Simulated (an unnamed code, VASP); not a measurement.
# In in two plane-wave programs, part 2 of 2

Aim: how closely do two programs agree when they are given the same cell, functional and k mesh? Of the first pair: The cell is taken from a series of runs on this material, whose earlier steps may have relaxed, scaled, displaced or heated it; both programs get it as it stands.

VASP 6.6.1 and the unnamed code.

So far: The structure; VASP: relaxation of cell and atoms, PBE with D4; the unnamed code: relaxation of cell and atoms, PBE with D4; Comparison.

### 5. The unnamed code: relaxation of cell and atoms, RPBE

Level of this step: the unnamed code beside VASP: Kohn-Sham DFT, plane waves, RPBE (unnamed code).

The relaxed volume is the usual yardstick between codes: in a stiff, nearly cubic crystal its relative difference is about their pressure difference at one cell divided by the bulk modulus.

The two relaxations start from unlike cells of this crystal, so only their ends are compared.

Input file input.yaml:

```yaml
crystal:
  lattice:
    - [-1.62547, 1.62547, 2.4737]
    - [1.62547, -1.62547, 2.4737]
    - [1.62547, 1.62547, -2.4737]
  atoms:
    - { symbol: In, position: [0.0, 0.0, 0.0] }
kpoints:
  mp_grid: { grid: [14, 14, 14] }
scf:
  occupations: { method: fermi_dirac, width: 0.05 }
hamiltonian:
  xc: rpbe
  pseudopotentials: { kind: paw }
relax:
  f_tol: 0.01
  max_steps: 60
  cell: { stress_tol: 0.02 }
output:
  forces: true
  stress: true
```

Launch:

```bash
> dft run input.yaml --threads 4 --pin off --max-ram 8192MiB --backend cpu --events-out ev --progress --plain --runs-dir out
```

Numbers of over 12 decimals in the logs are rounded to 6 here.

The log of the run:

```text
[...]
Crystal: 1 atoms, lattice volume = 26.144 Å³
Basis set: ecut = 420 eV, 533 PW (Γ), exchange–correlation on 48×48×48 points (8 copies of the dense FFT grid, shifted against one another)
Bands: 11, of which v1, the nominal top of the filled ones, is band 7 counted from 1 (6 counted from 0)
Symmetry: 16 space group operations
[...]
k-points: 244 of 2744
[...]
-0.001637       0.000000       0.000000
        0.000000      -0.001637       0.000000
        0.000000       0.000000       0.000623
  P = ⅓ Tr σ = -0.0009 GPa (-0.009 kbar)
--- Relaxed structure (7 steps of the walk, 7 accepted, 2 SCFs on fresh bases) ---
[...]
cell:  # Å, volume = 28.7103 Å³
    - [-1.672813, 1.672813, 2.564970]
    - [1.672813, -1.672813, 2.564970]
    - [1.672813, 1.672813, -2.564970]
  atoms:
    - { symbol: In, position: [0.0, 0.0, 0.0] }
[key lines of the parts left out:]
SCF converged after 4 iterations
Free energy (F): -5606.273376 eV
Fermi energy:    9.181789 eV
```

Run time: 8.4 s. Hardware: 4 threads of Arm Neoverse V1, shared host; peak memory 0.38 GiB.

### 6. VASP: relaxation of cell and atoms, RPBE

Its own start cell and the same functional, mesh and smearing now go to VASP, with its own data sets.

Input file INCAR:

```
SYSTEM = In
PREC = Accurate
ENCUT = 500
EDIFF = 1E-07
NELM = 120
ISMEAR = -1
SIGMA = 0.05
LREAL = .FALSE.
ALGO = Normal
GGA = RP
NBANDS = 12
LORBIT = 11
LWAVE = .FALSE.
LCHARG = .FALSE.
ISIF = 3
IBRION = 2
NSW = 80
EDIFFG = -0.005
LASPH = .TRUE.
GGA_COMPAT = .FALSE.
NELMIN = 4
```

Input file POSCAR:

```
In
1.0
   -1.6726319293      1.6726319293      2.5680174120
    1.6726319293     -1.6726319293      2.5680174120
    1.6726319293      1.6726319293     -2.5680174120
In
1
Direct
    0.0000000000      0.0000000000      0.0000000000
```

Input file KPOINTS:

```
Automatic mesh
0
Gamma
14 14 14
0 0 0
```

The projector-augmented-wave data sets are In_d (PBE family, release 64).

Launch:

```bash
> mpirun -np 1 vasp_std
```

The log of the run:

```text
[banner, memory and clock lines left out]
running    1 mpi-ranks, on    1 nodes
[...]
|                                                                             |
|               ----> ADVICE to this user running VASP <----                  |
|                                                                             |
|     You enforced a specific xc type in the INCAR file but a different       |
|     [... a line on the potential file left out ...]
|     I HOPE YOU KNOW WHAT YOU ARE DOING!                                     |
|                                                                             |

 LDA part: xc-table for (Slater+PW92), standard interpolation
 POSCAR, INCAR and KPOINTS ok, starting setup
[...]
entering main loop
       N       E                     dE             d eps       ncg     rms          rms(c)
DAV:   1     0.774338413381E+02    0.77434E+02   -0.61540E+03  5948   0.130E+03
DAV:   2     0.160391700996E+01   -0.75830E+02   -0.74050E+02  6068   0.285E+02
[...]
DAV:  11    -0.220169110583E+01   -0.48769E-07   -0.40339E-07  6976   0.567E-03
   1 F= -.22016911E+01 E0= -.21998138E+01  d E =-.220169E+01
[...]
N       E                     dE             d eps       ncg     rms          rms(c)
DAV:   1    -0.220198507071E+01   -0.29401E-03   -0.64885E-03  7400   0.164E+00    0.104E-01
DAV:   2    -0.220172961794E+01    0.25545E-03   -0.47402E-04  7212   0.458E-01    0.364E-02
DAV:   3    -0.220169543090E+01    0.34187E-04   -0.10333E-04  8300   0.205E-01    0.178E-02
DAV:   4    -0.220169558989E+01   -0.15899E-06   -0.20826E-06  6456   0.137E-02    0.124E-02
DAV:   5    -0.220169670318E+01   -0.11133E-05   -0.12144E-06  6892   0.671E-03    0.342E-03
DAV:   6    -0.220169739221E+01   -0.68903E-06   -0.21094E-07  6872   0.306E-03    0.669E-04
DAV:   7    -0.220169727477E+01    0.11744E-06   -0.65336E-09  3524   0.806E-04    0.808E-05
DAV:   8    -0.220169727268E+01    0.20846E-08   -0.94920E-10  3368   0.373E-04
   2 F= -.22016973E+01 E0= -.21998232E+01  d E =-.616685E-05
 trial-energy change:   -0.000006  1 .order   -0.000007   -0.000013   -0.000001
 step:   1.1096(harm=  1.0628)  dis= 0.00000  next Energy=    -2.201697 (dE=-0.621E-05)
 reached required accuracy - stopping structural energy minimisation
```

From OUTCAR (step 6):

```text
  Total        0.0002560      0.0002560     -0.0018989      0.0000000     -0.0000000      0.0000000
  in kB        0.0142902      0.0142902     -0.1060086      0.0000000     -0.0000000      0.0000000
  external PRESSURE =      -0.0258094 kB  Pullay stress =       0.0000000 kB

 POSITION                                       TOTAL-FORCE (eV/Angst)
 -----------------------------------------------------------------------------------
      0.00000      0.00000      5.13335        -0.000000     -0.000000     -0.000000
 -----------------------------------------------------------------------------------
    total drift:                                0.000000     -0.000000      0.000000

  FREE ENERGIE OF THE ION-ELECTRON SYSTEM (eV)
  ---------------------------------------------------
  free  energy   TOTEN  =        -2.2016972727 eV

  energy  without entropy=       -2.1979492099  energy(sigma->0) =       -2.19982324

[... 2 parts as in an earlier step ...]

[... 2 further parts left out ...]
[key lines of the parts left out:]
E-fermi :   6.6892
```

### 7. Comparison

What differs besides the data sets and the points named for the pairs above, as far as they apply: the unnamed code makes its cores anew for this functional, VASP keeps those of its PBE data sets. Total energies have different zeros and are not compared.

Both answers:

```tsv
quantity	unnamed code	VASP	difference
volume (Å³)	28.71	28.70	+0.04 %
edge a after relaxation, in the typed setting (Å)	3.489	3.490	-0.01 %
```

### 8. Results

```yaml
difference_in_volume_relaxation_of_cell_and_atoms_pbe_with_d4: 0.084 %
difference_in_volume_relaxation_of_cell_and_atoms_rpbe: 0.040 %
```

What this shows: The difference in volume is 0.084 % (relaxation of cell and atoms, PBE with D4), within the 1.2 % picked in this series as the mark of a large difference, as far as the stopping tolerances let one tell. Such differences can come from data sets, numerical settings and the points named under the comparisons, not from the functional's error against experiment.

[Lines on the potential files, build, host, timing and source positions are cut from VASP's logs without a mark.]

[Logs are printed without paths, hosts, clocks, repeated set-up lines and the standing remarks that a program may print on its own settings, such as how far it seeks lower states.]

[Hosts, paths, dates, database ids (printed as entryN), source tags and the programs' standing remarks are cut or masked in the printed files.]

[VASP runs that did not converge can be left out without a line of their own.]
